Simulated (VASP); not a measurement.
# SnS: what each functional gives, and what it costs

Which functional reproduces the measured band gap of SnS, and what does it cost? The levels: LDA, PBEsol, PBE, TB-mBJ, AM05, HSE06, B3LYP, PBE + SOC and TB-mBJ + SOC. LASPH is on for some levels and off for others; the table marks which. The start is a cell from a database of measured crystal structures.

Calculated with VASP 6.6.1; LDA; plane waves and PAW (Sn_d, S), in the first sound run; inputs show where later runs differ.

Experimental background.

“Linear dichroism of the optical properties of SnS and SnSe van der Waals crystals” (2024, arxiv:2409.17412) reports for SnS, orthorhombic (GeS-type, Pnma), by optical absorption (exfoliated Bridgman single crystal, 300 K): band gap (fundamental indirect gap at room temperature) 1.09 eV [room-temperature indirect absorption onset from Tauc extrapolation; 1.16 eV at 20 K].

Report form: the programs' logs are mostly left out.

### 1. Starting point

Symmetry: Pnma, No. 62, orthorhombic system. The conventional cell has a = 11.200 Å, b = 3.987 Å, c = 4.334 Å, α = 90.00°, β = 90.00°, γ = 90.00°. Nearest to Sn lie 3 S at 2.63 to 2.67 Å. Nearest to S lie 3 Sn at 2.63 to 2.67 Å. Farther neighbours and most contacts between anions are not listed.

### 2. Bands with LDA, k 2×4×3

The mesh alone shows little of the dispersion and can miss band extrema, so KPOINTS_OPT adds a path through the symmetry points after the self-consistent cycle. LDA, the lowest rung, knows the local density alone.

INCAR

```
SYSTEM = SnS
PREC = Accurate
ENCUT = 400
EDIFF = 1E-06
NELM = 100
ISMEAR = 0
SIGMA = 0.02
LREAL = .FALSE.
ALGO = Normal
GGA = CA
NBANDS = 61
LORBIT = 11
LWAVE = .FALSE.
LCHARG = .FALSE.
KPAR = 2
NCORE = 4
```

POSCAR

```
SnS
1.0
   11.2000000000      0.0000000000      0.0000000000
    0.0000000000      3.9870000000      0.0000000000
    0.0000000000      0.0000000000      4.3340000000
Sn S
4 4
Direct
    0.1194000000      0.2500000000      0.1198000000
    0.3806000000      0.7500000000      0.6198000000
    0.6194000000      0.2500000000      0.3802000000
    0.8806000000      0.7500000000      0.8802000000
    0.8508000000      0.2500000000      0.4793000000
    0.6492000000      0.7500000000      0.9793000000
    0.3508000000      0.2500000000      0.0207000000
    0.1492000000      0.7500000000      0.5207000000
```

KPOINTS

```
Automatic mesh
0
Gamma
2 4 3
0 0 0
```

KPOINTS_OPT

```
Line mode
12
Line-mode
Reciprocal
  0.00000000   0.00000000   0.00000000 GAMMA
  0.00000000   0.50000000   0.00000000 X

  0.00000000   0.50000000   0.00000000 X
  0.00000000   0.50000000   0.50000000 S

  0.00000000   0.50000000   0.50000000 S
  0.00000000   0.00000000   0.50000000 Y

  0.00000000   0.00000000   0.50000000 Y
  0.00000000   0.00000000   0.00000000 GAMMA

  0.00000000   0.00000000   0.00000000 GAMMA
  0.50000000   0.00000000   0.00000000 Z

  0.50000000   0.00000000   0.00000000 Z
  0.50000000   0.50000000   0.00000000 U

  0.50000000   0.50000000   0.00000000 U
  0.50000000   0.50000000   0.50000000 R

  0.50000000   0.50000000   0.50000000 R
  0.50000000   0.00000000   0.50000000 T

  0.50000000   0.00000000   0.50000000 T
  0.50000000   0.00000000   0.00000000 Z

  0.00000000   0.00000000   0.50000000 Y
  0.50000000   0.00000000   0.50000000 T

  0.50000000   0.50000000   0.00000000 U
  0.00000000   0.50000000   0.00000000 X

  0.00000000   0.50000000   0.50000000 S
  0.50000000   0.50000000   0.50000000 R
```

The projector-augmented-wave data sets are Sn_d and S (PBE family, release 64).

The run is started by

```sh
$ mpirun -np 8 vasp_std
```

The job ended after 70 s (8 MPI ranks of AMD EPYC 9R45, shared host; peak memory 1.3 GiB).

Spin-orbit coupling is off here; with elements this heavy it splits and shifts levels by tenths of an eV or more. The PAW data sets were made with PBE, though LDA sets exist; this is a small mismatch. At this level the cell is under a tension of 2.3 GPa, so at these settings it is away from equilibrium.

Numbers from this step:

```yaml
scf_cycles: 13
electrons: 80
bands: 61
irreducible_k_points: 12
symmetry_operations: 8
free_energy_toten: -40.68 eV
fermi_energy: 5.943 eV
pressure: -2.292 GPa
metallic: no
least_gap_on_mesh_and_path: 0.7203 eV
least_direct_gap_on_mesh_and_path: 0.8524 eV
valence_top_at_k: 0, 0, 0.4545
conduction_bottom_at_k: 0, 0.3182, 0
least_direct_gap_at_k: 0, 0.3182, 0
```

Electronic bands along the path, in eV, zero at the valence-band top; v1 is the highest filled band, c1 the lowest empty one:

| point | v4 | v3 | v2 | v1 | c1 | c2 | c3 | c4 |
| --- | --- | --- | --- | --- | --- | --- | --- | --- |
| Γ | -1.85 | -1.18 | -0.75 | -0.51 | 0.85 | 2.87 | 2.90 | 2.96 |
| 0.45 of the way | -1.76 | -0.78 | -0.74 | -0.36 | 1.26 | 1.34 | 2.62 | 2.81 |
| X | -1.01 | -1.01 | -0.92 | -0.92 | 1.21 | 1.21 | 1.60 | 1.60 |
| 0.45 of the way | -2.08 | -2.08 | -0.84 | -0.84 | 1.25 | 1.25 | 2.71 | 2.71 |
| S | -2.39 | -2.39 | -1.44 | -1.44 | 2.75 | 2.75 | 2.97 | 2.97 |
| 0.55 of the way | -1.39 | -1.39 | -0.82 | -0.82 | 1.51 | 1.51 | 2.89 | 2.89 |
| Y | -0.97 | -0.97 | -0.12 | -0.12 | 1.42 | 1.42 | 1.93 | 1.93 |
| 0.45 of the way | -1.37 | -0.95 | -0.57 | -0.18 | 1.28 | 1.41 | 2.22 | 2.44 |
| Γ | -1.85 | -1.18 | -0.75 | -0.51 | 0.85 | 2.87 | 2.90 | 2.96 |
| 0.55 of the way | -1.92 | -1.79 | -0.68 | -0.53 | 1.66 | 2.65 | 2.72 | 3.08 |
| Z | -2.07 | -2.07 | -0.59 | -0.59 | 2.60 | 2.60 | 2.64 | 2.64 |
| 0.55 of the way | -1.61 | -1.61 | -0.51 | -0.51 | 1.59 | 1.59 | 2.58 | 2.58 |
| U | -1.09 | -1.09 | -1.09 | -1.09 | 1.59 | 1.59 | 1.59 | 1.59 |
| 0.45 of the way | -1.52 | -1.52 | -1.52 | -1.52 | 2.28 | 2.28 | 2.28 | 2.28 |
| R | -1.63 | -1.63 | -1.63 | -1.63 | 2.60 | 2.60 | 2.60 | 2.60 |
| 0.55 of the way | -1.59 | -1.59 | -1.15 | -1.15 | 2.46 | 2.46 | 2.94 | 2.94 |
| T | -0.75 | -0.75 | -0.07 | -0.07 | 1.38 | 1.38 | 1.87 | 1.87 |
| 0.45 of the way | -1.13 | -1.13 | -0.65 | -0.65 | 1.88 | 1.88 | 2.70 | 2.70 |
| Z | -2.07 | -2.07 | -0.59 | -0.59 | 2.60 | 2.60 | 2.64 | 2.64 |
| jump to Y | -0.97 | -0.97 | -0.12 | -0.12 | 1.42 | 1.42 | 1.93 | 1.93 |
| 0.55 of the way | -0.82 | -0.82 | -0.08 | -0.08 | 1.37 | 1.37 | 1.92 | 1.92 |
| T | -0.75 | -0.75 | -0.07 | -0.07 | 1.38 | 1.38 | 1.87 | 1.87 |
| jump to U | -1.09 | -1.09 | -1.09 | -1.09 | 1.59 | 1.59 | 1.59 | 1.59 |
| 0.55 of the way | -1.08 | -1.08 | -0.97 | -0.97 | 1.32 | 1.32 | 1.67 | 1.67 |
| X | -1.01 | -1.01 | -0.92 | -0.92 | 1.21 | 1.21 | 1.60 | 1.60 |
| jump to S | -2.39 | -2.39 | -1.44 | -1.44 | 2.75 | 2.75 | 2.97 | 2.97 |

Of the projections kept (Sn, S), the largest for each band there; the rest of the weight can lie on other orbitals:

| point | v4 | v3 | v2 | v1 | c1 | c2 | c3 | c4 |
| --- | --- | --- | --- | --- | --- | --- | --- | --- |
| Γ | S 0.84 | S 0.57 | S 0.73 | S 0.68 | Sn 0.92 | Sn 0.75 | Sn 0.72 | Sn 0.73 |
| X | Sn 0.53 | Sn 0.53 | Sn 0.53 | Sn 0.53 | Sn 0.73 | Sn 0.73 | Sn 0.61 | Sn 0.61 |
| S | S 0.52 | S 0.52 | S 0.65 | S 0.65 | Sn 0.68 | Sn 0.68 | Sn 0.52 | Sn 0.52 |
| Y | S 0.55 | S 0.55 | Sn 0.57 | Sn 0.57 | Sn 0.71 | Sn 0.71 | Sn 0.56 | Sn 0.56 |
| Γ | S 0.84 | S 0.57 | S 0.73 | S 0.68 | Sn 0.92 | Sn 0.75 | Sn 0.72 | Sn 0.73 |
| Z | S 0.81 | S 0.81 | S 0.72 | S 0.72 | Sn 0.69 | Sn 0.69 | Sn 0.77 | Sn 0.77 |

Force by atom:

| atom | x (eV/Å) | y (eV/Å) | z (eV/Å) | size |
| --- | --- | --- | --- | --- |
| Sn1 | 0.009 | 0.000 | 0.052 | 0.053 |
| Sn2 | -0.009 | 0.000 | 0.052 | 0.053 |
| Sn3 | 0.009 | 0.000 | -0.052 | 0.053 |
| Sn4 | -0.009 | 0.000 | -0.052 | 0.053 |
| S5 | 0.121 | 0.000 | 0.046 | 0.130 |
| S6 | -0.121 | 0.000 | 0.046 | 0.130 |
| S7 | 0.121 | 0.000 | -0.046 | 0.130 |
| S8 | -0.121 | 0.000 | -0.046 | 0.130 |

The gap is 0.72 eV, indirect.

### 3. Bands with PBEsol, k 2×4×3

This step: PBEsol; plane waves and PAW (Sn_d, S) (VASP 6.6.1).

PBEsol restores the gradient expansion of exchange and is tuned for the cells of solids.

INCAR, as its differences from that of step 2:

```diff
@@ -9,3 +9,3 @@
 ALGO = Normal
-GGA = CA
+GGA = PS
 NBANDS = 61
```

POSCAR is that of step 2.

KPOINTS is that of step 2.

KPOINTS_OPT is that of step 2.

The run is started by

```sh
$ mpirun -np 8 vasp_std
```

Run time: 71 s. Hardware: 8 MPI ranks; peak memory 1.4 GiB.

The PAW data sets were made with PBE, which is usual practice but a small mismatch for other functionals.

Numbers from this step:

```yaml
free_energy_toten: -38.39 eV
fermi_energy: 6.158 eV
pressure: -0.9029 GPa
least_gap_on_mesh_and_path: 0.7085 eV
least_direct_gap_on_mesh_and_path: 0.8453 eV
```

The electronic bands at the labelled points (eV, zero at the valence-band top; v1 is the highest filled band, c1 the lowest empty one):

| point | v4 | v3 | v2 | v1 | c1 | c2 | c3 | c4 |
| --- | --- | --- | --- | --- | --- | --- | --- | --- |
| Γ | -1.91 | -1.20 | -0.79 | -0.53 | 0.86 | 2.83 | 2.87 | 2.97 |
| 0.45 of the way | -1.80 | -0.82 | -0.76 | -0.36 | 1.27 | 1.32 | 2.63 | 2.78 |
| X | -1.04 | -1.04 | -0.94 | -0.94 | 1.19 | 1.19 | 1.61 | 1.61 |
| 0.45 of the way | -2.12 | -2.12 | -0.86 | -0.86 | 1.24 | 1.24 | 2.69 | 2.69 |
| S | -2.42 | -2.42 | -1.47 | -1.47 | 2.75 | 2.75 | 2.95 | 2.95 |
| 0.55 of the way | -1.41 | -1.41 | -0.84 | -0.84 | 1.50 | 1.50 | 2.89 | 2.89 |
| Y | -1.00 | -1.00 | -0.12 | -0.12 | 1.43 | 1.43 | 1.93 | 1.93 |
| 0.45 of the way | -1.40 | -0.98 | -0.59 | -0.19 | 1.28 | 1.42 | 2.23 | 2.44 |
| Γ | -1.91 | -1.20 | -0.79 | -0.53 | 0.86 | 2.83 | 2.87 | 2.97 |
| 0.55 of the way | -1.98 | -1.82 | -0.72 | -0.56 | 1.66 | 2.62 | 2.69 | 3.08 |
| Z | -2.13 | -2.13 | -0.62 | -0.62 | 2.57 | 2.57 | 2.64 | 2.64 |
| 0.55 of the way | -1.64 | -1.64 | -0.53 | -0.53 | 1.58 | 1.58 | 2.58 | 2.58 |
| U | -1.11 | -1.11 | -1.11 | -1.11 | 1.58 | 1.58 | 1.58 | 1.58 |
| 0.45 of the way | -1.55 | -1.55 | -1.55 | -1.55 | 2.27 | 2.27 | 2.27 | 2.27 |
| R | -1.66 | -1.66 | -1.66 | -1.66 | 2.58 | 2.58 | 2.58 | 2.58 |
| 0.55 of the way | -1.60 | -1.60 | -1.18 | -1.18 | 2.46 | 2.46 | 2.94 | 2.94 |
| T | -0.78 | -0.78 | -0.07 | -0.07 | 1.38 | 1.38 | 1.87 | 1.87 |
| 0.45 of the way | -1.15 | -1.15 | -0.67 | -0.67 | 1.88 | 1.88 | 2.70 | 2.70 |
| Z | -2.13 | -2.13 | -0.62 | -0.62 | 2.57 | 2.57 | 2.64 | 2.64 |
| jump to Y | -1.00 | -1.00 | -0.12 | -0.12 | 1.43 | 1.43 | 1.93 | 1.93 |
| 0.55 of the way | -0.85 | -0.85 | -0.08 | -0.08 | 1.37 | 1.37 | 1.92 | 1.92 |
| T | -0.78 | -0.78 | -0.07 | -0.07 | 1.38 | 1.38 | 1.87 | 1.87 |
| jump to U | -1.11 | -1.11 | -1.11 | -1.11 | 1.58 | 1.58 | 1.58 | 1.58 |
| 0.55 of the way | -1.10 | -1.10 | -0.99 | -0.99 | 1.30 | 1.30 | 1.67 | 1.67 |
| X | -1.04 | -1.04 | -0.94 | -0.94 | 1.19 | 1.19 | 1.61 | 1.61 |
| jump to S | -2.42 | -2.42 | -1.47 | -1.47 | 2.75 | 2.75 | 2.95 | 2.95 |

Of the projections kept (Sn, S), the largest for each band there; the rest of the weight can lie on other orbitals:

| point | v4 | v3 | v2 | v1 | c1 | c2 | c3 | c4 |
| --- | --- | --- | --- | --- | --- | --- | --- | --- |
| Γ | S 0.84 | S 0.56 | S 0.72 | S 0.68 | Sn 0.92 | Sn 0.76 | Sn 0.73 | Sn 0.73 |
| X | Sn 0.54 | Sn 0.54 | Sn 0.54 | Sn 0.54 | Sn 0.73 | Sn 0.73 | Sn 0.61 | Sn 0.61 |
| S | S 0.51 | S 0.51 | S 0.64 | S 0.64 | Sn 0.68 | Sn 0.68 | Sn 0.52 | Sn 0.52 |
| Y | S 0.55 | S 0.55 | Sn 0.58 | Sn 0.58 | Sn 0.71 | Sn 0.71 | Sn 0.56 | Sn 0.56 |
| Γ | S 0.84 | S 0.56 | S 0.72 | S 0.68 | Sn 0.92 | Sn 0.76 | Sn 0.73 | Sn 0.73 |
| Z | S 0.81 | S 0.81 | S 0.71 | S 0.71 | Sn 0.73 | Sn 0.73 | Sn 0.75 | Sn 0.75 |

Force by atom:

| atom | x (eV/Å) | y (eV/Å) | z (eV/Å) | size |
| --- | --- | --- | --- | --- |
| Sn1 | -0.055 | 0.000 | -0.004 | 0.055 |
| Sn2 | 0.055 | 0.000 | -0.004 | 0.055 |
| Sn3 | -0.055 | 0.000 | 0.004 | 0.055 |
| Sn4 | 0.055 | 0.000 | 0.004 | 0.055 |
| S5 | 0.159 | 0.000 | -0.002 | 0.159 |
| S6 | -0.159 | 0.000 | -0.002 | 0.159 |
| S7 | 0.159 | 0.000 | 0.002 | 0.159 |
| S8 | -0.159 | 0.000 | 0.002 | 0.159 |

The gap is 0.71 eV, indirect. Against LDA that is -0.01 eV; the cost is about the same.

### 4. Bands with PBE, k 2×4×3

This step: PBE; plane waves and PAW (Sn_d, S) (VASP 6.6.1).

PBE, the usual starting point, adds the gradient of the density.

INCAR, as its differences from that of step 3:

```diff
@@ -9,3 +9,3 @@
 ALGO = Normal
-GGA = PS
+GGA = PE
 NBANDS = 61
```

POSCAR is that of step 3.

KPOINTS is that of step 3.

KPOINTS_OPT is that of step 3.

The run is started by

```sh
$ mpirun -np 8 vasp_std
```

Run time: 67 s. Hardware: 8 MPI ranks; peak memory 1.4 GiB; 8.8 min of CPU time.

At this level the cell is under a pressure of 2.2 GPa, so at these settings it is away from equilibrium.

The electronic bands at the labelled points (eV, zero at the valence-band top; v1 is the highest filled band, c1 the lowest empty one):

| point | v4 | v3 | v2 | v1 | c1 | c2 | c3 | c4 |
| --- | --- | --- | --- | --- | --- | --- | --- | --- |
| Γ | -1.94 | -1.21 | -0.81 | -0.55 | 0.91 | 2.91 | 2.95 | 3.02 |
| 0.45 of the way | -1.81 | -0.84 | -0.76 | -0.37 | 1.33 | 1.37 | 2.67 | 2.81 |
| X | -1.04 | -1.04 | -0.95 | -0.95 | 1.25 | 1.25 | 1.65 | 1.65 |
| 0.45 of the way | -2.13 | -2.13 | -0.87 | -0.87 | 1.29 | 1.29 | 2.73 | 2.73 |
| S | -2.42 | -2.42 | -1.48 | -1.48 | 2.79 | 2.79 | 2.97 | 2.97 |
| 0.55 of the way | -1.42 | -1.42 | -0.86 | -0.86 | 1.55 | 1.55 | 2.93 | 2.93 |
| Y | -0.99 | -0.99 | -0.11 | -0.11 | 1.48 | 1.48 | 1.97 | 1.97 |
| 0.45 of the way | -1.41 | -0.99 | -0.59 | -0.21 | 1.34 | 1.48 | 2.28 | 2.47 |
| Γ | -1.94 | -1.21 | -0.81 | -0.55 | 0.91 | 2.91 | 2.95 | 3.02 |
| 0.55 of the way | -2.00 | -1.82 | -0.74 | -0.57 | 1.70 | 2.70 | 2.77 | 3.12 |
| Z | -2.15 | -2.15 | -0.64 | -0.64 | 2.63 | 2.63 | 2.69 | 2.69 |
| 0.55 of the way | -1.64 | -1.64 | -0.54 | -0.54 | 1.62 | 1.62 | 2.62 | 2.62 |
| U | -1.10 | -1.10 | -1.10 | -1.10 | 1.63 | 1.63 | 1.63 | 1.63 |
| 0.45 of the way | -1.55 | -1.55 | -1.55 | -1.55 | 2.30 | 2.30 | 2.30 | 2.30 |
| R | -1.68 | -1.68 | -1.68 | -1.68 | 2.63 | 2.63 | 2.63 | 2.63 |
| 0.55 of the way | -1.59 | -1.59 | -1.19 | -1.19 | 2.48 | 2.48 | 2.98 | 2.98 |
| T | -0.79 | -0.79 | -0.07 | -0.07 | 1.43 | 1.43 | 1.92 | 1.92 |
| 0.45 of the way | -1.15 | -1.15 | -0.69 | -0.69 | 1.93 | 1.93 | 2.75 | 2.75 |
| Z | -2.15 | -2.15 | -0.64 | -0.64 | 2.63 | 2.63 | 2.69 | 2.69 |
| jump to Y | -0.99 | -0.99 | -0.11 | -0.11 | 1.48 | 1.48 | 1.97 | 1.97 |
| 0.55 of the way | -0.85 | -0.85 | -0.08 | -0.08 | 1.43 | 1.43 | 1.97 | 1.97 |
| T | -0.79 | -0.79 | -0.07 | -0.07 | 1.43 | 1.43 | 1.92 | 1.92 |
| jump to U | -1.10 | -1.10 | -1.10 | -1.10 | 1.63 | 1.63 | 1.63 | 1.63 |
| 0.55 of the way | -1.09 | -1.09 | -1.00 | -1.00 | 1.36 | 1.36 | 1.71 | 1.71 |
| X | -1.04 | -1.04 | -0.95 | -0.95 | 1.25 | 1.25 | 1.65 | 1.65 |
| jump to S | -2.42 | -2.42 | -1.48 | -1.48 | 2.79 | 2.79 | 2.97 | 2.97 |

Of the projections kept (Sn, S), the largest for each band there; the rest of the weight can lie on other orbitals:

| point | v4 | v3 | v2 | v1 | c1 | c2 | c3 | c4 |
| --- | --- | --- | --- | --- | --- | --- | --- | --- |
| Γ | S 0.84 | S 0.55 | S 0.72 | S 0.68 | Sn 0.92 | Sn 0.76 | Sn 0.73 | Sn 0.73 |
| X | Sn 0.54 | Sn 0.54 | Sn 0.54 | Sn 0.54 | Sn 0.73 | Sn 0.73 | Sn 0.61 | Sn 0.61 |
| S | S 0.51 | S 0.51 | S 0.64 | S 0.64 | Sn 0.68 | Sn 0.68 | Sn 0.53 | Sn 0.53 |
| Y | S 0.56 | S 0.56 | Sn 0.58 | Sn 0.58 | Sn 0.72 | Sn 0.72 | Sn 0.57 | Sn 0.57 |
| Γ | S 0.84 | S 0.55 | S 0.72 | S 0.68 | Sn 0.92 | Sn 0.76 | Sn 0.73 | Sn 0.73 |
| Z | S 0.82 | S 0.82 | S 0.71 | S 0.71 | Sn 0.69 | Sn 0.69 | Sn 0.80 | Sn 0.80 |

The gap is 0.77 eV, indirect. Against LDA that is +0.05 eV; the cost is about the same.

### 5. Bands with TB-mBJ, k 2×4×3

This step: TB-mBJ; plane waves and PAW (Sn_d, S) (VASP 6.6.1).

TB-mBJ is a local potential fitted to gaps: it costs far less than a hybrid but gives no energy.

INCAR, as its differences from that of step 4:

```diff
@@ -4,3 +4,3 @@
 EDIFF = 1E-06
-NELM = 100
+NELM = 150
 ISMEAR = 0
@@ -9,3 +9,4 @@
 ALGO = Normal
-GGA = PE
+METAGGA = MBJ
+LASPH = .TRUE.
 NBANDS = 61
```

POSCAR is that of step 4.

KPOINTS is that of step 4.

KPOINTS_OPT is that of step 4.

The run is started by

```sh
$ mpirun -np 8 vasp_std
```

Elapsed: 2 min, on 8 MPI ranks; peak memory 1.4 GiB.

This functional is a potential without an energy, so its energies, forces and stress mean nothing and are not read.

Electronic bands along the path, in eV, zero at the valence-band top; v1 is the highest filled band, c1 the lowest empty one:

| point | v4 | v3 | v2 | v1 | c1 | c2 | c3 | c4 |
| --- | --- | --- | --- | --- | --- | --- | --- | --- |
| Γ | -2.31 | -1.31 | -1.03 | -0.71 | 1.23 | 3.26 | 3.31 | 3.33 |
| 0.45 of the way | -2.01 | -1.06 | -0.82 | -0.44 | 1.65 | 1.66 | 2.95 | 2.97 |
| X | -1.06 | -1.06 | -1.05 | -1.05 | 1.57 | 1.57 | 1.90 | 1.90 |
| 0.45 of the way | -2.22 | -2.22 | -1.02 | -1.02 | 1.57 | 1.57 | 2.95 | 2.95 |
| S | -2.53 | -2.53 | -1.64 | -1.64 | 3.02 | 3.02 | 3.11 | 3.11 |
| 0.55 of the way | -1.53 | -1.53 | -0.99 | -0.99 | 1.84 | 1.84 | 3.16 | 3.16 |
| Y | -1.06 | -1.06 | -0.07 | -0.07 | 1.80 | 1.80 | 2.22 | 2.22 |
| 0.45 of the way | -1.52 | -1.18 | -0.65 | -0.30 | 1.70 | 1.78 | 2.60 | 2.69 |
| Γ | -2.31 | -1.31 | -1.03 | -0.71 | 1.23 | 3.26 | 3.31 | 3.33 |
| 0.55 of the way | -2.37 | -1.93 | -0.92 | -0.74 | 1.94 | 3.06 | 3.15 | 3.37 |
| Z | -2.50 | -2.50 | -0.81 | -0.81 | 2.85 | 2.85 | 3.06 | 3.06 |
| 0.55 of the way | -1.76 | -1.76 | -0.62 | -0.62 | 1.87 | 1.87 | 2.88 | 2.88 |
| U | -1.14 | -1.14 | -1.14 | -1.14 | 1.89 | 1.89 | 1.89 | 1.89 |
| 0.45 of the way | -1.64 | -1.64 | -1.64 | -1.64 | 2.51 | 2.51 | 2.51 | 2.51 |
| R | -1.86 | -1.86 | -1.86 | -1.86 | 2.88 | 2.88 | 2.88 | 2.88 |
| 0.55 of the way | -1.59 | -1.59 | -1.34 | -1.34 | 2.67 | 2.67 | 3.22 | 3.22 |
| T | -0.95 | -0.95 | -0.07 | -0.07 | 1.76 | 1.76 | 2.24 | 2.24 |
| 0.45 of the way | -1.24 | -1.24 | -0.78 | -0.78 | 2.21 | 2.21 | 3.03 | 3.03 |
| Z | -2.50 | -2.50 | -0.81 | -0.81 | 2.85 | 2.85 | 3.06 | 3.06 |
| jump to Y | -1.06 | -1.06 | -0.07 | -0.07 | 1.80 | 1.80 | 2.22 | 2.22 |
| 0.55 of the way | -0.99 | -0.99 | -0.07 | -0.07 | 1.76 | 1.76 | 2.26 | 2.26 |
| T | -0.95 | -0.95 | -0.07 | -0.07 | 1.76 | 1.76 | 2.24 | 2.24 |
| jump to U | -1.14 | -1.14 | -1.14 | -1.14 | 1.89 | 1.89 | 1.89 | 1.89 |
| 0.55 of the way | -1.10 | -1.10 | -1.09 | -1.09 | 1.66 | 1.66 | 1.95 | 1.95 |
| X | -1.06 | -1.06 | -1.05 | -1.05 | 1.57 | 1.57 | 1.90 | 1.90 |
| jump to S | -2.53 | -2.53 | -1.64 | -1.64 | 3.02 | 3.02 | 3.11 | 3.11 |

Of the projections kept (Sn, S), the largest for each band there; the rest of the weight can lie on other orbitals:

| point | v4 | v3 | v2 | v1 | c1 | c2 | c3 | c4 |
| --- | --- | --- | --- | --- | --- | --- | --- | --- |
| Γ | S 0.85 | S 0.52 | S 0.71 | S 0.65 | Sn 0.92 | Sn 0.79 | Sn 0.74 | Sn 0.75 |
| X | Sn 0.54 | Sn 0.54 | Sn 0.58 | Sn 0.58 | Sn 0.76 | Sn 0.76 | Sn 0.62 | Sn 0.62 |
| S | Sn 0.51 | Sn 0.51 | S 0.62 | S 0.62 | Sn 0.69 | Sn 0.69 | Sn 0.56 | Sn 0.56 |
| Y | S 0.60 | S 0.60 | Sn 0.59 | Sn 0.59 | Sn 0.75 | Sn 0.75 | Sn 0.60 | Sn 0.60 |
| Γ | S 0.85 | S 0.52 | S 0.71 | S 0.65 | Sn 0.92 | Sn 0.79 | Sn 0.74 | Sn 0.75 |
| Z | S 0.83 | S 0.83 | S 0.67 | S 0.67 | Sn 0.71 | Sn 0.71 | Sn 0.83 | Sn 0.83 |

The gap is 1.09 eV, indirect. Against LDA that is +0.37 eV; this run took 1.7 times the core time.

[end of part 1 of 3]

[Lines on the potential files, build, host, timing and source positions are cut from VASP's logs without a mark.]

[Logs are printed without paths, hosts, clocks, repeated set-up lines and the standing remarks that a program may print on its own settings, such as how far it seeks lower states.]

[Hosts, paths, dates, database ids (printed as entryN), source tags and the programs' standing remarks are cut or masked in the printed files.]

[A measured line is paired with the nearest computed mode of its activity, which favours agreement.]

[In band tables of VASP the shares of atoms and orbitals are scaled to a sum of 1 inside the atoms' spheres.]
